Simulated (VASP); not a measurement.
**Gap of CoO, level by level**

How does the gap of CoO depend on the functional? The levels: LDA, PBEsol, PBE, r2SCAN, TB-mBJ, BLYP, SCAN, HSE06 and HSEsol. The start is a cell from a database of measured crystal structures.

Program: VASP 6.6.1. Level of theory: PBE, DFT+U (Co d 4 eV), spin-polarised from a ferromagnetic start (one magnetic atom a cell); plane waves and PAW (Co, O), in the first sound run; inputs show where later runs differ. Results are calculated unless marked as measured.

**1. The starting structure**

Symmetry: Fm-3m, No. 225, cubic system. The conventional cell has a = 4.263 Å, b = 4.263 Å, c = 4.263 Å, α = 90.00°, β = 90.00°, γ = 90.00°. Nearest to Co lie 6 O at 2.13 Å. Nearest to O lie 6 Co at 2.13 Å. Farther neighbours and most contacts between anions are not listed.

As a file:

```cif
data_structure
_symmetry_space_group_name_H-M 'P 1'
_symmetry_Int_Tables_number 1
_cell_length_a 3.0144
_cell_length_b 3.0144
_cell_length_c 3.0144
_cell_angle_alpha 60.000
_cell_angle_beta 60.000
_cell_angle_gamma 60.000
_cell_volume 19.37
loop_
_atom_site_label
_atom_site_type_symbol
_atom_site_fract_x
_atom_site_fract_y
_atom_site_fract_z
_atom_site_occupancy
Co1 Co 0.00000 0.00000 0.00000 1
O2 O 0.50000 0.50000 0.50000 1
```

**2. Magnetic order: ferromagnetic**

The properties of a magnet depend on its order, so a few collinear patterns are compared first on the cell as listed, beginning with all moments parallel. PBE, the usual starting point, adds the gradient of the density. A Hubbard U penalises fractional filling of the localised shell, which semilocal functionals favour.

The input, INCAR:

```
SYSTEM = CoO
PREC = Accurate
ENCUT = 520
EDIFF = 1E-06
NELM = 100
ISMEAR = -1
SIGMA = 0.05
LREAL = .FALSE.
ALGO = Normal
GGA = PE
NBANDS = 16
ISPIN = 2
MAGMOM = 2 0
LDAU = .TRUE.
LDAUTYPE = 2
LDAUL = 2 -1
LDAUU = 4 0
LDAUJ = 0 0
LDAUPRINT = 1
LASPH = .TRUE.
LMAXMIX = 4
LORBIT = 11
LWAVE = .FALSE.
LCHARG = .FALSE.
KPAR = 4
ISIF = 2
```

The input, POSCAR:

```
CoO
1.0
    0.0000000000      2.1315000000      2.1315000000
    2.1315000000      0.0000000000      2.1315000000
    2.1315000000      2.1315000000      0.0000000000
Co O
1 1
Direct
    0.0000000000      0.0000000000      0.0000000000
    0.5000000000      0.5000000000      0.5000000000
```

The input, KPOINTS:

```
Automatic mesh
0
Gamma
9 9 9
0 0 0
```

PAW data sets: Co and O (PBE family, release 64).

Run with:

```sh
mpirun -np 4 vasp_std
```

The program printed:

```text
[banner, memory and clock lines left out]
running    4 mpi-ranks, on    1 nodes
 distrk:  each k-point on    1 cores,    4 groups
 distr:  one band on    1 cores,    1 groups

 POSCAR found type information on POSCAR CoO
 POSCAR found :  2 types and       2 ions
 LDA part: xc-table for (Slater+PW92), standard interpolation
 POSCAR, INCAR and KPOINTS ok, starting setup
 FFT: planning ... GRIDC
 FFT: planning ... GRID_SOFT
 FFT: planning ... GRID
 WAVECAR not read
 entering main loop
       N       E                     dE             d eps       ncg     rms          rms(c)
DAV:   1     0.752802373041E+02    0.75280E+02   -0.67525E+03  2280   0.108E+03
DAV:   2    -0.808297545483E+01   -0.83363E+02   -0.71944E+02  2424   0.230E+02
DAV:   3    -0.122562150682E+02   -0.41732E+01   -0.41229E+01  2792   0.569E+01
DAV:   4    -0.122977890364E+02   -0.41574E-01   -0.41563E-01  2752   0.543E+00
DAV:   5    -0.122987469005E+02   -0.95786E-03   -0.95785E-03  2880   0.814E-01    0.169E+01
DAV:   6    -0.110785866194E+02    0.12202E+01   -0.14743E+01  2936   0.686E+01    0.185E+01
DAV:   7    -0.109159227736E+02    0.16266E+00   -0.23979E+00  2584   0.351E+01    0.843E+00
DAV:   8    -0.109630085382E+02   -0.47086E-01   -0.18730E-01  2592   0.545E+00    0.487E+00
DAV:   9    -0.109798395442E+02   -0.16831E-01   -0.77465E-02  3384   0.464E+00    0.765E-01
DAV:  10    -0.109784053598E+02    0.14342E-02   -0.15444E-02  2792   0.290E+00    0.147E-01
DAV:  11    -0.109786937140E+02   -0.28835E-03   -0.21625E-03  3040   0.625E-01    0.904E-02
DAV:  12    -0.109788083334E+02   -0.11462E-03   -0.24686E-04  2880   0.259E-01    0.348E-02
DAV:  13    -0.109788714410E+02   -0.63108E-04   -0.79999E-05  2848   0.112E-01    0.236E-02
DAV:  14    -0.109788693268E+02    0.21142E-05   -0.13017E-05  3248   0.684E-02    0.687E-03
DAV:  15    -0.109788689373E+02    0.38942E-06   -0.20870E-06  1968   0.154E-02
   1 F= -.10978869E+02 E0= -.10960199E+02  d E =-.373401E-01  mag=     2.9988
```

The job ended after 5 s (4 MPI ranks of Intel Xeon 6975P-C (Granite Rapids), shared host; peak memory 0.55 GiB).

Lines that name or quote the potential files are left out of all logs, and their timing lines are given in words.

From OUTCAR (step 2):

```text
ion  position               nearest neighbor table
   1  0.000  0.000  0.000-   2 2.13   2 2.13   2 2.13   2 2.13   2 2.13   2 2.13
   2  0.500  0.500  0.500-   1 2.13   1 2.13   1 2.13   1 2.13   1 2.13   1 2.13

  LATTYP: Found a face centered cubic cell.
 ALAT       =     4.2630000000

 Subroutine GETGRP returns: Found 48 space group operations
 (whereof 48 operations were pure point group operations)

The static configuration has the point symmetry O_h .

 Found     35 irreducible k-points:

   k-points           NKPTS =     35   k-points in BZ     NKDIM =     35   number of bands    NBANDS=     16

   dimension x,y,z NGX =    24 NGY =   24 NGZ =   24
   dimension x,y,z NGXF=    48 NGYF=   48 NGZF=   48

   ENCUT  =  520.0 eV  38.22 Ry    6.18 a.u.   5.60  5.60  5.60*2*pi/ulx,y,z

   NELECT =      15.0000    total number of electrons

 k-points in reciprocal lattice and weights: Automatic mesh
   0.00000000  0.00000000  0.00000000       0.001
   0.11111111  0.00000000  0.00000000       0.011
   0.22222222  0.00000000  0.00000000       0.011
   0.33333333  0.00000000  0.00000000       0.011
   0.44444444  0.00000000  0.00000000       0.011
   0.11111111  0.11111111  0.00000000       0.008
   0.22222222  0.11111111  0.00000000       0.033
   0.33333333  0.11111111  0.00000000       0.033
   0.44444444  0.11111111  0.00000000       0.033
[...]
-0.33333333  0.44444444  0.11111111       0.033
  -0.33333333  0.44444444  0.22222222       0.033

atom =   1  type =  1  l = 2

 onsite density matrix

spin component  1

  0.9702  0.0000  0.0000  0.0000 -0.0000
  0.0000  0.9702 -0.0000 -0.0000  0.0000
  0.0000 -0.0000  1.0145  0.0000  0.0000
  0.0000 -0.0000  0.0000  0.9702  0.0000
 -0.0000  0.0000  0.0000  0.0000  1.0145

spin component  2

  0.6584  0.0000 -0.0000 -0.0000  0.0000
  0.0000  0.6584  0.0000  0.0000  0.0000
 -0.0000  0.0000  0.1267  0.0000 -0.0000
 -0.0000  0.0000  0.0000  0.6584 -0.0000
  0.0000  0.0000 -0.0000 -0.0000  0.1267

 occupancies and eigenvectors

  o =  0.1267  v =  0.0000  0.0000  0.0000  0.0000  0.0000  0.0000 -0.0000  0.0079 -0.0000  1.0000      0.0000  0.0000  0.0000  0.0000  0.0000  0.0000  0.0000  0.0000  0.0000  0.0000
  o =  0.1267  v =  0.0000  0.0000  0.0000  0.0000  0.0000  0.0000 -0.0000  1.0000  0.0000 -0.0079      0.0000  0.0000  0.0000  0.0000  0.0000  0.0000  0.0000  0.0000  0.0000  0.0000
  o =  0.6584  v =  0.0000  0.0000  0.0000  0.0000  0.0000  1.0000  0.0000  0.0000  0.0000  0.0000      0.0000  0.0000  0.0000  0.0000  0.0000  0.0000  0.0000  0.0000  0.0000  0.0000
  o =  0.6584  v =  0.0000  0.0000  0.0000  0.0000  0.0000  0.0000  0.6041  0.0000 -0.7969 -0.0000      0.0000  0.0000  0.0000  0.0000  0.0000  0.0000  0.0000  0.0000  0.0000  0.0000
  o =  0.6584  v =  0.0000  0.0000  0.0000  0.0000  0.0000  0.0000  0.7969  0.0000  0.6041 -0.0000      0.0000  0.0000  0.0000  0.0000  0.0000  0.0000  0.0000  0.0000  0.0000  0.0000
  o =  0.9702  v =  0.0000  0.9825  0.0000  0.1861  0.0000  0.0000  0.0000  0.0000  0.0000  0.0000      0.0000  0.0000  0.0000  0.0000  0.0000  0.0000  0.0000  0.0000  0.0000  0.0000
  o =  0.9702  v =  0.0000 -0.1861  0.0000  0.9825 -0.0000  0.0000  0.0000  0.0000  0.0000  0.0000      0.0000  0.0000  0.0000  0.0000  0.0000  0.0000  0.0000  0.0000  0.0000  0.0000
  o =  0.9702  v =  1.0000  0.0000  0.0000  0.0000  0.0000  0.0000  0.0000  0.0000  0.0000  0.0000      0.0000  0.0000  0.0000  0.0000  0.0000  0.0000  0.0000  0.0000  0.0000  0.0000
  o =  1.0145  v =  0.0000 -0.0000  0.9999 -0.0000 -0.0138  0.0000  0.0000  0.0000  0.0000  0.0000      0.0000  0.0000  0.0000  0.0000  0.0000  0.0000  0.0000  0.0000  0.0000  0.0000
  o =  1.0145  v =  0.0000 -0.0000  0.0138  0.0000  0.9999  0.0000  0.0000  0.0000  0.0000  0.0000      0.0000  0.0000  0.0000  0.0000  0.0000  0.0000  0.0000  0.0000  0.0000  0.0000

 average (electrostatic) potential at core
       1 -81.3116       2 -67.8184

 E-fermi :   7.2279

 spin component 1
 k-point     1 :       0.0000    0.0000    0.0000
  band No.  band energies     occupation
    ...
      5       2.8738      1.00000
      6       2.8738      1.00000
      7       4.9786      1.00000
      8       4.9786      1.00000
      9       4.9786      1.00000
     10       8.9327      0.00000
     11      24.7898      0.00000
     12      24.8649      0.00000
     13      24.8649      0.00000
     14      24.8649      0.00000
    ...

 k-point     2 :       0.1111    0.0000    0.0000
  band No.  band energies     occupation
    ...
      5       2.9152      1.00000
      6       2.9152      1.00000
      7       4.4807      1.00000
      8       5.3388      1.00000
      9       5.3388      1.00000
     10       9.7731      0.00000
     11      22.0793      0.00000
     12      24.6610      0.00000
     13      24.6611      0.00000
     14      26.8042      0.00000
    ...

 k-point     3 :       0.2222    0.0000    0.0000
  band No.  band energies     occupation
    ...
      5       3.0905      1.00000
      6       3.0905      1.00000
      7       4.1592      1.00000
      8       6.0317      1.00000
      9       6.0317      1.00000
     10      11.2873      0.00000
     11      19.6434      0.00000
     12      23.5575      0.00000
     13      23.5575      0.00000
     14      27.1575      0.00000
    ...

 k-point     4 :       0.3333    0.0000    0.0000
  band No.  band energies     occupation
    ...
      5       3.3119      1.00000
      6       3.3120      1.00000
      7       4.2764      1.00000
      8       6.6539      0.99999
      9       6.6539      0.99999
     10      12.4961      0.00000
     11      17.9583      0.00000
     12      22.2025      0.00000
     13      22.2025      0.00000
     14      27.2683      0.00000
    ...

 k-point     5 :       0.4444    0.0000    0.0000
  band No.  band energies     occupation
    ...
      5       3.4625      1.00000
      6       3.4626      1.00000
      7       4.4480      1.00000
      8       7.0134      0.98647
      9       7.0135      0.98647
     10      12.9616      0.00000
     11      17.2916      0.00000
     12      21.3939      0.00000
     13      21.3939      0.00000
     14      27.4997      0.00000
    ...

 k-point     6 :       0.1111    0.1111    0.0000
  band No.  band energies     occupation
    ...
      5       2.8037      1.00000
      6       2.8037      1.00000
      7       4.9456      1.00000
      8       5.0509      1.00000
      9       5.0509      1.00000
     10      10.0848      0.00000
     11      22.1621      0.00000
     12      24.1915      0.00000
     13      24.1915      0.00000
     14      25.4038      0.00000
    ...

  Total       -0.2420980     -0.2420980     -0.2420980      0.0000000      0.0000000      0.0000000
  in kB      -20.0269974    -20.0269974    -20.0269974      0.0000000      0.0000000      0.0000000
  external PRESSURE =     -20.0269974 kB  Pullay stress =       0.0000000 kB

  energy-cutoff  :      520.00
  volume of cell :       19.37
      direct lattice vectors                 reciprocal lattice vectors
     0.000000000  2.131500000  2.131500000    -0.234576589  0.234576589  0.234576589
     2.131500000  0.000000000  2.131500000     0.234576589 -0.234576589  0.234576589
     2.131500000  2.131500000  0.000000000     0.234576589  0.234576589 -0.234576589

 POSITION                                       TOTAL-FORCE (eV/Angst)
 -----------------------------------------------------------------------------------
      0.00000      0.00000      0.00000         0.000000     -0.000000      0.000000
      2.13150      2.13150      2.13150        -0.000000      0.000000     -0.000000
 -----------------------------------------------------------------------------------
    total drift:                                0.000000     -0.000000     -0.000000

  FREE ENERGIE OF THE ION-ELECTRON SYSTEM (eV)
  ---------------------------------------------------
  free  energy   TOTEN  =       -10.9788689373 eV

  energy  without entropy=      -10.9415288389  energy(sigma->0) =      -10.96019889

 total charge
# of ion       s       p       d       tot
------------------------------------------
    1        0.297   0.361   7.144   7.801
    2        1.552   3.448   0.000   5.000
--------------------------------------------------
tot          1.849   3.809   7.144  12.802

 magnetization (x)
# of ion       s       p       d       tot
------------------------------------------
    1        0.021   0.018   2.709   2.748
    2        0.022   0.223   0.000   0.245
--------------------------------------------------
tot          0.043   0.241   2.709   2.993

[... 6 further parts left out ...]
```

The k-mesh is coarse for a metal. At this level the cell is under a tension of 2.0 GPa, so at these settings it is away from equilibrium.

This step gave:

| Quantity | Value |
| --- | --- |
| SCF cycles | 15 |
| electrons | 15 |
| bands | 16 |
| irreducible k-points | 35 |
| symmetry operations | 48 |
| free energy (TOTEN) | -10.98 eV |
| energy at zero smearing | -10.96 eV |
| Fermi energy | 7.228 eV |
| pressure | -2.003 GPa |
| moment of the cell, from the last line of the log | 2.999 μB |
| metallic | yes |

Spin moment in the PAW sphere by atom:

```
atom  spin moment in the PAW sphere (μB)
 Co1                                2.75
  O2                                0.24
```

The run ends ferromagnetic with a largest moment of 2.75 μB, and the mesh shows no gap.

[end of part 1 of 7]

[Lines on the potential files, build, host, timing and source positions are cut from VASP's logs without a mark.]

[Logs are printed without paths, hosts, clocks, repeated set-up lines and the standing remarks that a program may print on its own settings, such as how far it seeks lower states.]

[Hosts, paths, dates, database ids (printed as entryN), source tags and the programs' standing remarks are cut or masked in the printed files.]

[A measured line is paired with the nearest computed mode of its activity, which favours agreement.]

[In band tables of VASP the shares of atoms and orbitals are scaled to a sum of 1 inside the atoms' spheres.]
